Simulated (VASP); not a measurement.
# RPA total energies of C (Graphite 3R), part 6 of 8

Aim: total energies of C (Graphite 3R) from exact exchange and RPA correlation, beside cheaper functionals. The scan starts from a database cell, scaled to the smallest volume of the series. The cell has space group R-3m. The start is a cell from a database of measured crystal structures.

VASP 6.6.1, plane waves and PAW; the level of theory is named at each step.

So far. Step 21 (Comparison: r2SCAN, volume ratio 0.99): Its energy is -18.9288 eV an atom, on a zero of its own. Step 22 (Orbitals for comparison: HSE06, volume ratio 0.99): The run ends at a pressure of -1.28 GPa, with forces up to 0.91 eV/Å.

The database entry behind the starting cell is an old determination (1942), so it need not match the best structure at ambient conditions.

### Step 23. Comparison: HSE06, volume ratio 0.99

This step: HSE06; plane waves and PAW (C_GW) (VASP 6.6.1).

The comparison at this point.

INCAR reads:

```
SYSTEM = C
PREC = Accurate
ENCUT = 560
EDIFF = 1E-06
NELM = 100
ISMEAR = 0
SIGMA = 0.05
LREAL = .FALSE.
ALGO = Normal
LHFCALC = .TRUE.
AEXX = 0.25
GGA = PE
HFSCREEN = 0.2
LASPH = .TRUE.
NBANDS = 10
PRECFOCK = Fast
LWAVE = .FALSE.
LCHARG = .FALSE.
KPAR = 4
```

POSCAR reads:

```
C
1.0
    1.2239215613      0.7066314429      3.3358173480
   -1.2239215613      0.7066314429      3.3358173480
    0.0000000000     -1.4132628858      3.3358173480
C
2
Direct
    0.8360000000      0.8360000000      0.8360000000
    0.1640000000      0.1640000000      0.1640000000
```

KPOINTS reads:

```
Automatic mesh
0
Gamma
8 8 8
0 0 0
```

PAW data sets: C_GW (LDA family, release 64).

The run starts from files that an earlier step left in the folder.

Started as:

```console
> mpirun -np 4 vasp_std
```

Log:

```text
[... set-up lines as in an earlier step ...]
 entering main loop
       N       E                     dE             d eps       ncg     rms          rms(c)
DAV:   1    -0.212301706288E+02   -0.21230E+02   -0.61225E-01  1852   0.130E+01    0.474E-01
DAV:   2    -0.212323383122E+02   -0.21677E-02   -0.59714E-03  1532   0.626E-01    0.302E-01
DAV:   3    -0.212317211650E+02    0.61715E-03   -0.37907E-04  1780   0.230E-01    0.177E-01
DAV:   4    -0.212315262809E+02    0.19488E-03   -0.85355E-05  1852   0.132E-01    0.103E-01
DAV:   5    -0.212314669277E+02    0.59353E-04   -0.21114E-05  1958   0.702E-02    0.603E-02
DAV:   6    -0.212314491821E+02    0.17746E-04   -0.60024E-06  1742   0.379E-02    0.356E-02
DAV:   7    -0.212314441837E+02    0.49985E-05   -0.20325E-06  1402   0.214E-02    0.210E-02
DAV:   8    -0.212314430857E+02    0.10980E-05   -0.72400E-07  1192   0.123E-02    0.125E-02
DAV:   9    -0.212314430391E+02    0.46552E-07   -0.29955E-07   744   0.722E-03
   1 F= -.21231443E+02 E0= -.21231443E+02  d E =-.247771E-16
```

Run time: 2.9 min. Hardware: 4 MPI ranks of Intel Xeon Platinum 8559C (Emerald Rapids), shared host; peak memory 0.97 GiB.

From OUTCAR (step 23):

```text
 POSITION                                       TOTAL-FORCE (eV/Angst)
 -----------------------------------------------------------------------------------
      0.00000      0.00000      8.36623         0.000000     -0.000000     -0.963489
      0.00000      0.00000      1.64122         0.000000      0.000000      0.963489
 -----------------------------------------------------------------------------------
    total drift:                               -0.000000      0.000000     -0.000000

  FREE ENERGIE OF THE ION-ELECTRON SYSTEM (eV)
  ---------------------------------------------------
  free  energy   TOTEN  =       -21.2314430391 eV

  energy  without entropy=      -21.2314430391  energy(sigma->0) =      -21.23144304

[... 2 parts as in an earlier step ...]

[... 1 further part left out ...]
[key lines of the parts left out:]
E-fermi :   4.4655
```

Its energy is -10.6157 eV an atom, on a zero of its own.

### Step 24. Orbitals, volume ratio 1.02

This step: LDA; plane waves and PAW (C_GW) (VASP 6.6.1).

The same chain follows at a volume ratio of 1.02.

INCAR reads:

```
SYSTEM = C
PREC = Accurate
ENCUT = 560
EDIFF = 1E-08
NELM = 100
ISMEAR = 0
SIGMA = 0.05
LREAL = .FALSE.
ALGO = Normal
GGA = CA
NBANDS = 10
LORBIT = 11
LWAVE = .TRUE.
LCHARG = .FALSE.
KPAR = 4
```

POSCAR reads:

```
C
1.0
    1.2361615889      0.7136982261      3.3691777345
   -1.2361615889      0.7136982261      3.3691777345
    0.0000000000     -1.4273964522      3.3691777345
C
2
Direct
    0.8360000000      0.8360000000      0.8360000000
    0.1640000000      0.1640000000      0.1640000000
```

KPOINTS is that of step 23.

Started as:

```console
> mpirun -np 4 vasp_std
```

Log:

```text
[... set-up lines as in an earlier step ...]
 entering main loop
       N       E                     dE             d eps       ncg     rms          rms(c)
DAV:   1     0.223720709631E+02    0.22372E+02   -0.46608E+03  1316   0.786E+02
DAV:   2    -0.205723086463E+02   -0.42944E+02   -0.40587E+02  1804   0.237E+02
DAV:   3    -0.215487676693E+02   -0.97646E+00   -0.97378E+00  1734   0.280E+01
DAV:   4    -0.215534243335E+02   -0.46567E-02   -0.46561E-02  1696   0.226E+00
[...]
DAV:  11    -0.202268492269E+02   -0.15652E-06   -0.21959E-06  1572   0.143E-02    0.694E-04
DAV:  12    -0.202268491959E+02    0.31032E-07   -0.13261E-07  1566   0.279E-03    0.189E-04
DAV:  13    -0.202268492039E+02   -0.79903E-08   -0.63843E-09  1084   0.744E-04
   1 F= -.20226849E+02 E0= -.20226849E+02  d E =-.159410E-14
 writing wavefunctions
```

Elapsed: 3.6 s, on 4 MPI ranks; peak memory 0.49 GiB; 11 s of CPU time.

Parts of OUTCAR (step 24):

```text
  Total       -1.4971908     -1.4971908     -0.1291034      0.0000000     -0.0000000      0.0000000
  in kB     -134.5001301   -134.5001301    -11.5979990      0.0000000     -0.0000000      0.0000000
  external PRESSURE =     -93.5327531 kB  Pullay stress =       0.0000000 kB

 POSITION                                       TOTAL-FORCE (eV/Angst)
 -----------------------------------------------------------------------------------
      0.00000      0.00000      8.44990         0.000000      0.000000     -0.922094
      0.00000      0.00000      1.65764         0.000000     -0.000000      0.922094
 -----------------------------------------------------------------------------------
    total drift:                                0.000000     -0.000000      0.000000

  FREE ENERGIE OF THE ION-ELECTRON SYSTEM (eV)
  ---------------------------------------------------
  free  energy   TOTEN  =       -20.2268492039 eV

  energy  without entropy=      -20.2268492039  energy(sigma->0) =      -20.22684920

[... 1 part as in an earlier step ...]

[... 2 further parts left out ...]
[key lines of the parts left out:]
E-fermi :   4.1308
```

The run ends at a pressure of -9.35 GPa, with forces up to 0.92 eV/Å.

### Step 25. Exact exchange, volume ratio 1.02

This step: Hartree-Fock energy on LDA orbitals; plane waves and PAW (C_GW) (VASP 6.6.1).

Exact exchange at this point.

INCAR reads:

```
SYSTEM = C
PREC = Accurate
ENCUT = 560
ISMEAR = 0
SIGMA = 0.05
LREAL = .FALSE.
GGA = CA
NBANDS = 10
ALGO = Eigenval
NELM = 1
LHFCALC = .TRUE.
AEXX = 1
ALDAC = 0
AGGAC = 0
PRECFOCK = Normal
LWAVE = .FALSE.
LCHARG = .FALSE.
```

POSCAR is that of step 24.

KPOINTS is that of step 24.

The run starts from files that an earlier step left in the folder.

Started as:

```console
> mpirun -np 4 vasp_std
```

Log:

```text
[... set-up lines as in an earlier step ...]
 entering main loop
       N       E                     dE             d eps       ncg     rms          rms(c)
EIG:   1    -0.305158467966E+02   -0.30516E+02    0.00000E+00     0   0.000E+00
   1 F= -.30515847E+02 E0= -.30515847E+02  d E =-.595485E-50
```

Elapsed: 1.9 min, on 4 MPI ranks; peak memory 0.49 GiB; 7.5 min of CPU time.

Parts of OUTCAR (step 25):

```text
 POSITION                                       TOTAL-FORCE (eV/Angst)
 -----------------------------------------------------------------------------------
      0.00000      0.00000      8.44990         0.000000     -0.000000     -0.975972
      0.00000      0.00000      1.65764         0.000000      0.000000      0.975972
 -----------------------------------------------------------------------------------
    total drift:                                0.000000      0.000000      0.000000

  FREE ENERGIE OF THE ION-ELECTRON SYSTEM (eV)
  ---------------------------------------------------
  free  energy   TOTEN  =       -30.5158467966 eV

  energy  without entropy=      -30.5158467966  energy(sigma->0) =      -30.51584680

[... 2 parts as in an earlier step ...]

[... 1 further part left out ...]
[key lines of the parts left out:]
E-fermi :   4.3943
```

The Hartree-Fock energy on these orbitals is -15.2579 eV an atom.

### Step 26. Empty bands, volume ratio 1.02

This step: LDA; plane waves and PAW (C_GW) (VASP 6.6.1).

The empty bands are made again, for the run that follows.

INCAR reads:

```
SYSTEM = C
PREC = Accurate
ENCUT = 560
ISMEAR = 0
SIGMA = 0.05
LREAL = .FALSE.
GGA = CA
NBANDS = 548
ALGO = Exact
NELM = 1
LWAVE = .TRUE.
LCHARG = .FALSE.
LOPTICS = .TRUE.
NEDOS = 1000
CSHIFT = 0.1
```

POSCAR is that of step 25.

KPOINTS is that of step 25.

Started as:

```console
> mpirun -np 4 vasp_std
```

Log:

```text
[banner, memory and clock lines left out]
running    4 mpi-ranks, on    1 nodes
[...]
LDA part: xc-table for (Slater(with rela. corr.)+CA(PZ))
 , standard interpolation
 found WAVECAR, reading the header
  number of bands has changed, file:    10 present:   548
  trying to continue reading WAVECAR, but it might fail
 POSCAR, INCAR and KPOINTS ok, starting setup
[...]
reading WAVECAR
 random initialization beyond band           10
 the WAVECAR file was read successfully
 initial charge from wavefunction
 entering main loop
       N       E                     dE             d eps       ncg     rms          rms(c)
DIA:   1    -0.202268492022E+02   -0.20227E+02    0.00000E+00     0   0.000E+00
   1 F= -.20226849E+02 E0= -.20226849E+02  d E =-.226323E-11
 writing wavefunctions
 optical routines
 imaginary and real dielectric function
 recalculating local potential from charge density
 direction            1
 direction            2
 direction            3
```

Wall time 14 s (4 MPI ranks); peak memory 0.8 GiB; 52 s of CPU time.

Parts of OUTCAR (step 26):

```text
  Total       -1.4972310     -1.4972310     -0.1293789      0.0000000      0.0000000      0.0000000
  in kB     -134.5037376   -134.5037376    -11.6227495      0.0000000      0.0000000      0.0000000
  external PRESSURE =     -93.5434082 kB  Pullay stress =       0.0000000 kB

 POSITION                                       TOTAL-FORCE (eV/Angst)
 -----------------------------------------------------------------------------------
      0.00000      0.00000      8.44990         0.000000     -0.000000     -0.922095
      0.00000      0.00000      1.65764         0.000000      0.000000      0.922095
 -----------------------------------------------------------------------------------
    total drift:                                0.000000     -0.000000      0.000000

  FREE ENERGIE OF THE ION-ELECTRON SYSTEM (eV)
  ---------------------------------------------------
  free  energy   TOTEN  =       -20.2268492022 eV

  energy  without entropy=      -20.2268492022  energy(sigma->0) =      -20.22684920

[... 1 part as in an earlier step ...]

[... 2 further parts left out ...]
[key lines of the parts left out:]
E-fermi :   4.0924
```

WAVECAR now holds 548 bands for 8 electrons.

### Step 27. RPA correlation, volume ratio 1.02

This step: RPA correlation on LDA orbitals; plane waves and PAW (C_GW) (VASP 6.6.1).

RPA correlation at this point.

INCAR reads:

```
SYSTEM = C
PREC = Accurate
ENCUT = 560
ISMEAR = 0
SIGMA = 0.05
LREAL = .FALSE.
GGA = CA
NBANDS = 548
ALGO = ACFDT
ENCUTGW = 160
NOMEGA = 12
PRECFOCK = Fast
LWAVE = .FALSE.
LCHARG = .FALSE.
```

POSCAR is that of step 26.

KPOINTS is that of step 26.

Started as:

```console
> mpirun -np 4 vasp_std
```

Log:

```text
[banner, memory and clock lines left out]
running    4 mpi-ranks, on    1 nodes
[...]
LDA part: xc-table for (Slater(with rela. corr.)+CA(PZ))
 , standard interpolation
 found WAVECAR, reading the header
 POSCAR, INCAR and KPOINTS ok, starting setup
[...]
reading WAVECAR
 the WAVECAR file was read successfully
 initial charge from wavefunction
 available memory per node:    257.63 GB, setting MAXMEM to    263811

 The Fermi energy was updated, please check that it is located mid-gap
 values below the HOMO (VB) or above the LUMO (CB) will cause erroneous energies
 E-fermi :   4.5648

 the WAVEDER file was read successfully
 set NWRITE>2 for more details about minimax calculation
 number of imaginary grid points requested:      12
 number of distinct grids requested:  1
 quadrature errors minimized for energies in [ 0.138E+01, 0.572E+03 ]
 bosonic grid (T=0, re) determined with error: 0.1238E-06
 bosonic grid (re): 0.1238E-06
       0.3391       1.1098       2.1936       3.9290       6.9060
[...]
NQ=  59   -0.3750   -0.3750    0.2500,
|.........|.........|.........|.........
 performed     788771000 updates of chi_q(r,r)
 total number of BLAS operations      42839.76 Gflops
NQ=  60    0.3750    0.3750    0.3750,
|.........|.........|.........|.........
 performed     802140000 updates of chi_q(r,r)
 total number of BLAS operations      43668.02 Gflops
NQ=  61    0.5000    0.3750    0.3750,
|.........|.........|.........|.........
 performed     815509000 updates of chi_q(r,r)
 total number of BLAS operations      44422.69 Gflops
NQ=  62   -0.3750    0.3750    0.3750,
|.........|.........|.........|.........
 performed     828878000 updates of chi_q(r,r)
 total number of BLAS operations      45159.50 Gflops
NQ=  63    0.5000    0.5000    0.3750,
|.........|.........|.........|.........
 performed     842247000 updates of chi_q(r,r)
 total number of BLAS operations      45950.54 Gflops
NQ=  64   -0.3750    0.5000    0.3750,
|.........|.........|.........|.........
 performed     855616000 updates of chi_q(r,r)
 total number of BLAS operations      46741.58 Gflops
NQ=  65    0.5000    0.5000    0.5000,
|.........|.........|.........|.........
 performed     868985000 updates of chi_q(r,r)
 total number of BLAS operations      47496.25 Gflops
 entering main loop
```

Elapsed: 10 min, on 4 MPI ranks; peak memory 3.4 GiB; 42 min of CPU time.

Parts of OUTCAR (step 27):

```text
      cutoff energy     smooth cutoff   RPA   correlation   Hartree contr. to MP2
---------------------------------------------------------------------------------
            160.000           128.000      -12.0260112347      -19.4639297028
            152.381           121.905      -11.9011726975      -19.3193432663
            145.125           116.100      -11.7689851686      -19.1641004829
            138.214           110.571      -11.6296494376      -18.9977321685
            131.632           105.306      -11.4820321636      -18.8182791434
            125.364           100.291      -11.3275870008      -18.6268821389
            119.394            95.516      -11.1647303682      -18.4210469884
            113.709            90.967      -10.9943979968      -18.2015529802
  linear regression

[... 2 parts as in an earlier step ...]

[... 2 further parts left out ...]
[key lines of the parts left out:]
E-fermi :   4.5648
```

Extrapolated by the program to an infinite response cutoff, the correlation energy is -6.7792 eV an atom, -23 meV against the point before. With exact exchange the total is -22.0371 eV an atom.

### Step 28. Comparison: r2SCAN, volume ratio 1.02

This step: r2SCAN; plane waves and PAW (C_GW) (VASP 6.6.1).

The comparison at this point.

INCAR reads:

```
SYSTEM = C
PREC = Accurate
ENCUT = 560
EDIFF = 1E-06
NELM = 100
ISMEAR = 0
SIGMA = 0.05
LREAL = .FALSE.
ALGO = Normal
METAGGA = R2SCAN
LASPH = .TRUE.
NBANDS = 10
LWAVE = .FALSE.
LCHARG = .FALSE.
KPAR = 4
```

POSCAR is that of step 27.

KPOINTS is that of step 27.

Started as:

```console
> mpirun -np 4 vasp_std
```

Log:

```text
[... set-up lines as in an earlier step ...]
 entering main loop
       N       E                     dE             d eps       ncg     rms          rms(c)
DAV:   1     0.245332675624E+01    0.24533E+01   -0.47668E+03  1316   0.806E+02
DAV:   2    -0.407738972342E+02   -0.43227E+02   -0.41033E+02  1868   0.241E+02
DAV:   3    -0.417156425366E+02   -0.94175E+00   -0.93963E+00  1720   0.277E+01
DAV:   4    -0.417203114288E+02   -0.46689E-02   -0.46681E-02  1764   0.232E+00
[...]
DAV:  10    -0.378516883367E+02   -0.17898E-04   -0.12348E-05  1544   0.334E-02    0.501E-03
DAV:  11    -0.378516898485E+02   -0.15118E-05   -0.64950E-07  1614   0.810E-03    0.464E-04
DAV:  12    -0.378516897348E+02    0.11362E-06   -0.28563E-08   830   0.155E-03
   1 F= -.37851690E+02 E0= -.37851690E+02  d E =-.643500E-18
```

The job ended after 13 s (4 MPI ranks; peak memory 0.58 GiB; 50 s of CPU time).

Parts of OUTCAR (step 28):

```text
  Total       -1.0514617     -1.0514617      0.0706179      0.0000000      0.0000000      0.0000000
  in kB      -94.4580611    -94.4580611      6.3439602      0.0000000      0.0000000      0.0000000
  external PRESSURE =     -60.8573873 kB  Pullay stress =       0.0000000 kB

 POSITION                                       TOTAL-FORCE (eV/Angst)
 -----------------------------------------------------------------------------------
      0.00000      0.00000      8.44990         0.000000     -0.000000     -0.928514
      0.00000      0.00000      1.65764         0.000000      0.000000      0.928514
 -----------------------------------------------------------------------------------
    total drift:                                0.000000     -0.000000      0.000000

  FREE ENERGIE OF THE ION-ELECTRON SYSTEM (eV)
  ---------------------------------------------------
  free  energy   TOTEN  =       -37.8516897348 eV

  energy  without entropy=      -37.8516897348  energy(sigma->0) =      -37.85168973

[... 2 parts as in an earlier step ...]

[... 1 further part left out ...]
[key lines of the parts left out:]
E-fermi :   4.3301
```

Its energy is -18.9258 eV an atom, on a zero of its own.

### Step 29. Orbitals for comparison: HSE06, volume ratio 1.02

This step: LDA; plane waves and PAW (C_GW) (VASP 6.6.1).

Starting orbitals, as before.

INCAR reads:

```
SYSTEM = C
PREC = Accurate
ENCUT = 560
EDIFF = 1E-05
NELM = 100
ISMEAR = 0
SIGMA = 0.05
LREAL = .FALSE.
ALGO = Normal
GGA = CA
NBANDS = 10
LORBIT = 11
LWAVE = .TRUE.
LCHARG = .FALSE.
KPAR = 4
```

POSCAR is that of step 28.

KPOINTS is that of step 28.

Started as:

```console
> mpirun -np 4 vasp_std
```

Log:

```text
[... set-up lines as in an earlier step ...]
 entering main loop
       N       E                     dE             d eps       ncg     rms          rms(c)
[... 9 cycles as in an earlier step ...]
DAV:  10    -0.202268490700E+02   -0.41224E-05   -0.37993E-05  1730   0.527E-02
   1 F= -.20226849E+02 E0= -.20226849E+02  d E =-.165626E-14
 writing wavefunctions
```

Run time: 3.2 s. Hardware: 4 MPI ranks; peak memory 0.5 GiB; 9.4 s of CPU time.

From OUTCAR (step 29):

```text
  Total       -1.4994564     -1.4994564     -0.1392431      0.0000000     -0.0000000      0.0000000
  in kB     -134.7036585   -134.7036585    -12.5089024      0.0000000     -0.0000000      0.0000000
  external PRESSURE =     -93.9720731 kB  Pullay stress =       0.0000000 kB

 POSITION                                       TOTAL-FORCE (eV/Angst)
 -----------------------------------------------------------------------------------
      0.00000      0.00000      8.44990         0.000000      0.000000     -0.921932
      0.00000      0.00000      1.65764         0.000000      0.000000      0.921932
 -----------------------------------------------------------------------------------
    total drift:                                0.000000     -0.000000      0.000000

  FREE ENERGIE OF THE ION-ELECTRON SYSTEM (eV)
  ---------------------------------------------------
  free  energy   TOTEN  =       -20.2268490700 eV

  energy  without entropy=      -20.2268490700  energy(sigma->0) =      -20.22684907

[... 2 parts as in an earlier step ...]

[... 1 further part left out ...]
[key lines of the parts left out:]
E-fermi :   4.1308
```

The run ends at a pressure of -9.40 GPa, with forces up to 0.92 eV/Å.

(Part 6 of 8 ends here.)

[Lines on the potential files, build, host, timing and source positions are cut from VASP's logs without a mark.]

[Logs are printed without paths, hosts, clocks, repeated set-up lines and the standing remarks that a program may print on its own settings, such as how far it seeks lower states.]

[Hosts, paths, dates, database ids (printed as entryN), source tags and the programs' standing remarks are cut or masked in the printed files.]

[Pressures printed for these runs are not shown converged in the cutoff: they can be off by several GPa and have the wrong sign.]
